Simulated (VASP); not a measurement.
# BaScO2F (P4/mmm) in VASP: notebook

The runs below take BaScO2F through single point, with BLYP, r2SCAN.

Everything below comes from runs of VASP 6.6.1. Logs are shortened: lines on timing, memory, paths and dates and some standing lists are left out, and cuts for length are marked.

### 1 The cell of the first run

Symmetry: P4/mmm, No. 123, tetragonal system. Conventional cell: a = 4.207 Å, b = 4.207 Å, c = 4.211 Å, α = 90.00°, β = 90.00°, γ = 90.00°. Ba (site symmetry 4/mmm) has 4 F at 2.97 Å and 8 O at 2.98 Å and 8 Sc at 3.64 Å within 3.9 Å. Within 2.8 Å of Sc (site symmetry 4/mmm) lie 4 O at 2.10 Å and 2 F at 2.11 Å. O (site symmetry mmm) has 2 Sc at 2.10 Å within 2.8 Å. Within 2.8 Å of F (site symmetry 4/mmm) lie 2 Sc at 2.11 Å.

### 2 Single point, BLYP

Input file INCAR:

```
AGGAC = 1.0
AGGAX = 1.0
ALDAC = 0.0
ALDAX = 1.0
ALGO = Normal
EDIFF = 1E-7
ENCUT = 520
GGA = B5
ISIF = 2
ISMEAR = 0
LASPH = T
LCHARG = F
LREAL = F
LWAVE = F
NBANDS = 28
NELM = 100
PREC = Accurate
SIGMA = 0.01
```

Input file KPOINTS:

```
k-points
0
Gamma
  6 6 6
```

Input file POSCAR:

```
BaScO2F
1.0
    4.2069470000      0.0000000000      0.0000000000
    0.0000000000      4.2069470000      0.0000000000
    0.0000000000      0.0000000000      4.2114130000
Ba Sc O F
1 1 2 1
Direct
    0.5000000000      0.5000000000      0.5000000000
    0.0000000000      0.0000000000      0.0000000000
    0.5000000000      0.0000000000      0.0000000000
    0.0000000000      0.5000000000      0.0000000000
    0.0000000000      0.0000000000      0.5000000000
```

Potentials or basis: VASP PAW PBE potentials, release 64 (Ba_sv, Sc_sv, O, F).

Started as:

```
> cat potpaw_PBE.64/Ba_sv/POTCAR potpaw_PBE.64/Sc_sv/POTCAR potpaw_PBE.64/O/POTCAR potpaw_PBE.64/F/POTCAR > POTCAR
> mpirun -np 1 vasp_std > vasp.out
```

OUTCAR:

```text
EDIFF = 1E-7
   ENCUT = 520
   GGA = B5
   ISIF = 2
   ISMEAR = 0
   LASPH = T
   LREAL = F
   NELM = 100
   PREC = Accurate

 ion  position               nearest neighbor table
   1  0.500  0.500  0.500-   5 2.97   5 2.97   5 2.97   5 2.97   4 2.98   3 2.98   4 2.98   3 2.98
                             4 2.98   3 2.98   4 2.98   3 2.98   2 3.64   2 3.64   2 3.64   2 3.64
   2  0.000  0.000  0.000-   3 2.10   4 2.10   4 2.10   3 2.10   5 2.11   5 2.11   1 3.64   1 3.64
                             1 3.64   1 3.64   1 3.64   1 3.64   1 3.64   1 3.64
   3  0.500  0.000  0.000-   2 2.10   2 2.10   1 2.98   1 2.98   1 2.98   1 2.98
   4  0.000  0.500  0.000-   2 2.10   2 2.10   1 2.98   1 2.98   1 2.98   1 2.98
   5  0.000  0.000  0.500-   2 2.11   2 2.11   1 2.97   1 2.97   1 2.97   1 2.97

  LATTYP: Found a simple tetragonal cell.
 ALAT       =     4.2069470000
 C/A-ratio  =     1.0010615774

  Lattice vectors:

 A1 = (   4.2069470000,   0.0000000000,   0.0000000000)
 A2 = (   0.0000000000,   4.2069470000,   0.0000000000)
 A3 = (   0.0000000000,   0.0000000000,   4.2114130000)

Analysis of symmetry for initial positions (statically):
=====================================================================
 Subroutine PRICEL returns:
 Original cell was already a primitive cell.

 Routine SETGRP: Setting up the symmetry group for a
 simple tetragonal supercell.

 Subroutine GETGRP returns: Found 16 space group operations
 (whereof 16 operations were pure point group operations)
 out of a pool of 16 trial point group operations.

The static configuration has the point symmetry D_4h.

Analysis of symmetry for dynamics (positions and initial velocities):
=====================================================================
 Subroutine PRICEL returns:
 Original cell was already a primitive cell.

 Routine SETGRP: Setting up the symmetry group for a
 simple tetragonal supercell.

 Subroutine GETGRP returns: Found 16 space group operations
 (whereof 16 operations were pure point group operations)
 out of a pool of 16 trial point group operations.

The dynamic configuration has the point symmetry D_4h.

 Subroutine INISYM returns: Found 16 space group operations
 (whereof 16 operations are pure point group operations),
 and found     1 'primitive' translations

----------------------------------------------------------------------------------------

                                     Primitive cell

  volume of cell :      74.5353

  direct lattice vectors                    reciprocal lattice vectors
     4.206947000  0.000000000  0.000000000     0.237702068  0.000000000  0.000000000
     0.000000000  4.206947000  0.000000000     0.000000000  0.237702068  0.000000000
     0.000000000  0.000000000  4.211413000     0.000000000  0.000000000  0.237449996

  length of vectors
     4.206947000  4.206947000  4.211413000     0.237702068  0.237702068  0.237449996

  position of ions in fractional coordinates (direct lattice)
     0.500000000  0.500000000  0.500000000
     0.000000000  0.000000000  0.000000000
     0.500000000  0.000000000  0.000000000
     0.000000000  0.500000000  0.000000000
     0.000000000  0.000000000  0.500000000

  ion indices of the primitive-cell ions
   primitive index   ion index
                 1           1
                 2           2
                 3           3
                 4           4
                 5           5

----------------------------------------------------------------------------------------

 KPOINTS: k-points

Automatic generation of k-mesh.
 Grid dimensions read from file:
 generate k-points for:    6    6    6

 Generating k-lattice:

  Cartesian coordinates                     Fractional coordinates (reciprocal lattice)
     0.039617011  0.000000000  0.000000000     0.166666667  0.000000000  0.000000000
     0.000000000  0.039617011  0.000000000     0.000000000  0.166666667  0.000000000
     0.000000000  0.000000000  0.039574999     0.000000000  0.000000000  0.166666667

  Length of vectors
     0.039617011  0.039617011  0.039574999

  Shift w.r.t. Gamma in fractional coordinates (k-lattice)
     0.000000000  0.000000000  0.000000000

 Subroutine IBZKPT returns following result:
 ===========================================

 Found     40 irreducible k-points:

 Following reciprocal coordinates:
            Coordinates               Weight
  0.000000  0.000000  0.000000      1.000000
  0.166667  0.000000  0.000000      4.000000
  0.333333  0.000000  0.000000      4.000000
  0.500000  0.000000  0.000000      2.000000
  0.166667  0.166667  0.000000      4.000000
  0.333333  0.166667  0.000000      8.000000
[... 16 lines left out ...]
  0.333333  0.000000  0.333333      8.000000
  0.500000  0.000000  0.333333      4.000000
 [... further k-points ...]
   k-points           NKPTS =     40   k-points in BZ     NKDIM =     40   number of bands    NBANDS=     28
   number of dos      NEDOS =    301   number of ions     NIONS =      5
   total plane-waves  NPLWV =  32768
   dimension x,y,z NGX =    32 NGY =   32 NGZ =   32
   dimension x,y,z NGXF=    64 NGYF=   64 NGZF=   64
   ions per type =               1   1   2   1
   NGX,Y,Z   is equivalent  to a cutoff of  12.65, 12.65, 12.63 a.u.
   NGXF,Y,Z  is equivalent  to a cutoff of  25.29, 25.29, 25.26 a.u.
 SYSTEM =  unknown system
   PREC   = accura    normal or accurate (medium, high low for compatibility)
   ISTART =      0    job   : 0-new  1-cont  2-samecut
   ICHARG =      2    charge: 1-file 2-atom 10-const
   ISPIN  =      1    spin polarized calculation?
   LNONCOLLINEAR =      F non collinear calculations
   LSORBIT =      F    spin-orbit coupling
   LASPH  =      T    aspherical Exc in radial PAW
   ENCUT  =  520.0 eV  38.22 Ry    6.18 a.u.   7.82  7.82  7.83*2*pi/ulx,y,z
   NELM   =    100;   NELMIN=  2; NELMDL= -5     # of ELM steps
   EDIFF  = 0.1E-06   stopping-criterion for ELM
   LREAL  =      F    real-space projection
   EDIFFG = 0.1E-05   stopping-criterion for IOM
   NSW    =      0    number of steps for IOM
   IBRION =     -1    ionic relax: 0-MD 1-quasi-New 2-CG
   NFREE  =      0    steps in history (QN), initial steepest desc. (CG)
   ISIF   =      2    stress and relaxation
   ISYM   =      2    0-nonsym 1-usesym 2-fastsym
   POTIM  = 0.5000    time-step for ionic-motion
   TEBEG  =    0.0;   TEEND  =   0.0 temperature during run
   PSTRESS=    0.0 pullay stress
   NELECT =      40.0000    total number of electrons
   NUPDOWN=      -1.0000    fix difference up-down
   EMIN   =  10.00;   EMAX   =-10.00  energy-range for DOS
   EFERMI =   0.00;   METHOD = LEGACY
   ISMEAR =     0;   SIGMA  =   0.01  broadening in eV -4-tet -1-fermi 0-gaus
   EFERMI_NEDOS =   21; number of points for ismear=-14 and -15
   IALGO  =     38    algorithm
   IMIX   =      4    mixing-type and parameters
     AMIX     =   0.40;   BMIX     =  1.00
     AMIX_MAG =   1.60;   BMIX_MAG =  1.00
  volume/ion in A,a.u.               =      14.91       100.60
  Fermi-wavevector in a.u.,A,eV,Ry     =   1.330375  2.514045 24.080932  1.769899
  Thomas-Fermi vector in A             =   2.459467
   LORBIT       =      0    0 simple, 1 ext, 2 COOP (PROOUT), +10 PAW based schemes
   GGA     = B5    functional components
   LHFCALC =     F    Hartree Fock is set to
   AEXX    =    0.0000 exact exchange contribution
   IVDW    =     0    specifies the selected vdW correction
   LEPSILON=     F    determine dielectric tensor
   LRPA    =     F    only Hartree local field effects (RPA)
 non-spin polarized calculation
 Gauss-broadening in eV      SIGMA  =   0.01
  energy-cutoff  :      520.00
  volume of cell :       74.54
 maximum number of plane-waves:      2024
 NGX is ok and might be reduce to    32
   NGX = 15   NGY = 15   NGZ = 15

 number of electron      39.9999985 magnetization

 Free energy of the ion-electron system (eV)
  ---------------------------------------------------
  ext. energy  EPLUGINS =         0.00000000
  ---------------------------------------------------
  free energy    TOTEN  =       -35.36566548 eV

  energy without entropy =      -35.36566548  energy(sigma->0) =      -35.36566548

 E-fermi :   3.3560     XC(G=0):  -9.9309

 val. band max:        3.2381758295   @ k =   0.5000   0.5000   0.5000
 cond. band min:       6.2351568193   @ k =   0.0000   0.0000   0.0000
 fundamental gap:      2.9969809898
 Fermi energy:         3.3560076607

 k-point     1 :       0.0000    0.0000    0.0000
  band No.  band energies     occupation
      1     -44.7867      2.00000
      2     -23.8388      2.00000
      3     -23.4648      2.00000
      4     -23.4648      2.00000
      5     -23.1259      2.00000
      6     -20.9301      2.00000
[... 20 lines left out ...]
     27       8.6825      0.00000
     28       8.9239      0.00000

 k-point     2 :       0.1667    0.0000    0.0000
  band No.  band energies     occupation
      1     -44.7863      2.00000
      2     -23.8381      2.00000
      3     -23.5024      2.00000
      4     -23.4640      2.00000
      5     -23.0915      2.00000
      6     -20.9482      2.00000
[... 20 lines left out ...]
     27       8.9638      0.00000
     28       9.4838      0.00000

 k-point     3 :       0.3333    0.0000    0.0000
  band No.  band energies     occupation
      1     -44.7855      2.00000
      2     -23.8366      2.00000
      3     -23.5682      2.00000
      4     -23.4626      2.00000
      5     -23.0303      2.00000
      6     -20.9860      2.00000
[... 20 lines left out ...]
     27       9.5655      0.00000
     28      10.1006      0.00000

 k-point     4 :       0.5000    0.0000    0.0000
  band No.  band energies     occupation
      1     -44.7851      2.00000
      2     -23.8359      2.00000
      3     -23.5982      2.00000
      4     -23.4619      2.00000
      5     -23.0014      2.00000
      6     -21.0054      2.00000
[... 20 lines left out ...]
     27       9.9203      0.00000
     28       9.9434      0.00000

 k-point     5 :       0.1667    0.1667    0.0000
  band No.  band energies     occupation
      1     -44.7859      2.00000
      2     -23.8374      2.00000
      3     -23.5072      2.00000
      4     -23.4888      2.00000
      5     -23.0676      2.00000
      6     -20.9610      2.00000
[... 20 lines left out ...]
     27       9.5004      0.00000
     28       9.7302      0.00000

 k-point     6 :       0.3333    0.1667    0.0000
  band No.  band energies     occupation
      1     -44.7852      2.00000
      2     -23.8360      2.00000
      3     -23.5608      2.00000
      4     -23.4894      2.00000
      5     -23.0232      2.00000
      6     -20.9879      2.00000
[... 463 lines left out ...]
      5     -23.0390      2.00000
      6     -20.3765      2.00000
[... 20 lines left out ...]
     27       9.2894      0.00000
     28       9.8137      0.00000

 k-point    22 :       0.1667    0.0000    0.3333
  band No.  band energies     occupation
      1     -44.7840      2.00000
      2     -24.2241      2.00000
      3     -23.4897      2.00000
      4     -23.4614      2.00000
      5     -23.0304      2.00000
      6     -20.3880      2.00000
[... 20 lines left out ...]
     27       9.6156      0.00000
     28       9.9484      0.00000

 k-point    23 :       0.3333    0.0000    0.3333
  band No.  band energies     occupation
      1     -44.7832      2.00000
      2     -24.2089      2.00000
      3     -23.5432      2.00000
      4     -23.4601      2.00000
      5     -23.0139      2.00000
      6     -20.4114      2.00000
[... 20 lines left out ...]
     27      10.1030      0.00000
     28      10.2128      0.00000

 k-point    24 :       0.5000    0.0000    0.3333
  band No.  band energies     occupation
      1     -44.7828      2.00000
      2     -24.2013      2.00000
      3     -23.5693      2.00000
      4     -23.4594      2.00000
      5     -23.0058      2.00000
      6     -20.4234      2.00000
[... 20 lines left out ...]
     27      10.3707      0.00000
     28      10.8904      0.00000

 [... further k-points ...]

------------------------ aborting loop because EDIFF is reached ----------------------------------------

  FORCE on cell =-STRESS in cart. coord.  units (eV):
  Direction    XX          YY          ZZ          XY          YZ          ZX
  --------------------------------------------------------------------------------------
  -------------------------------------------------------------------------------------
  Total        1.5963573      1.5963573      1.6553173      0.0000000      0.0000000      0.0000000
  in kB       34.3145865     34.3145865     35.5819650      0.0000000      0.0000000      0.0000000
  external PRESSURE =      34.7370460 kB  Pullay stress =       0.0000000 kB

 VOLUME and BASIS-vectors are now :
 -----------------------------------------------------------------------------
  energy-cutoff  :      520.00
  volume of cell :       74.54
      direct lattice vectors                 reciprocal lattice vectors
     4.206947000  0.000000000  0.000000000     0.237702068  0.000000000  0.000000000
     0.000000000  4.206947000  0.000000000     0.000000000  0.237702068  0.000000000
     0.000000000  0.000000000  4.211413000     0.000000000  0.000000000  0.237449996

 POSITION                                       TOTAL-FORCE (eV/Angst)
 -----------------------------------------------------------------------------------
      2.10347      2.10347      2.10571         0.000000      0.000000      0.000000
      0.00000      0.00000      0.00000         0.000000      0.000000      0.000000
      2.10347      0.00000      0.00000         0.000000      0.000000      0.000000
      0.00000      2.10347      0.00000         0.000000      0.000000      0.000000
      0.00000      0.00000      2.10571         0.000000      0.000000      0.000000
 -----------------------------------------------------------------------------------
    total drift:                                0.000000      0.000000     -0.000000

  FREE ENERGIE OF THE ION-ELECTRON SYSTEM (eV)
  ---------------------------------------------------
  free  energy   TOTEN  =       -35.3656654831 eV

  energy  without entropy=      -35.3656654831  energy(sigma->0) =      -35.36566548
```

It took 2.3 min on 1 thread of Intel Xeon 8259CL, shared host; peak memory 0.24 GiB.

What came out:

| Item | Value |
| --- | --- |
| Free energy | -35.3657 eV |
| Pressure | 3.5 GPa |
| Band gap on the k mesh | 3.00 eV (least direct gap 3.37 eV) |

Levels at points of the mesh, in eV from the valence-band top:
```csv
k point,band 18,band 19,band 20,band 21,band 22,band 23
"(0.00, 0.00, 0.00)",-1.09,-0.37,-0.37,3.00,3.00,3.25
"(0.50, 0.00, 0.00)",-1.68,-1.47,-1.13,3.32,4.66,4.81
"(0.50, 0.50, 0.00)",-2.34,-2.34,-0.09,4.27,4.67,4.67
"(0.00, 0.00, 0.50)",-1.88,-0.52,-0.52,3.65,4.03,4.03
"(0.50, 0.00, 0.50)",-1.20,-1.15,-0.93,3.79,4.95,4.96
"(0.50, 0.50, 0.50)",-1.31,-1.31,0.00,4.36,5.08,5.08
```

Caveat: the cell stands under pressure; the PAW data sets were made with another functional, which shifts forces and pressure a little; spin-orbit coupling is left out, which moves the levels of the heavy elements. A k mesh can miss the band edges.

[end of part 1 of 2]
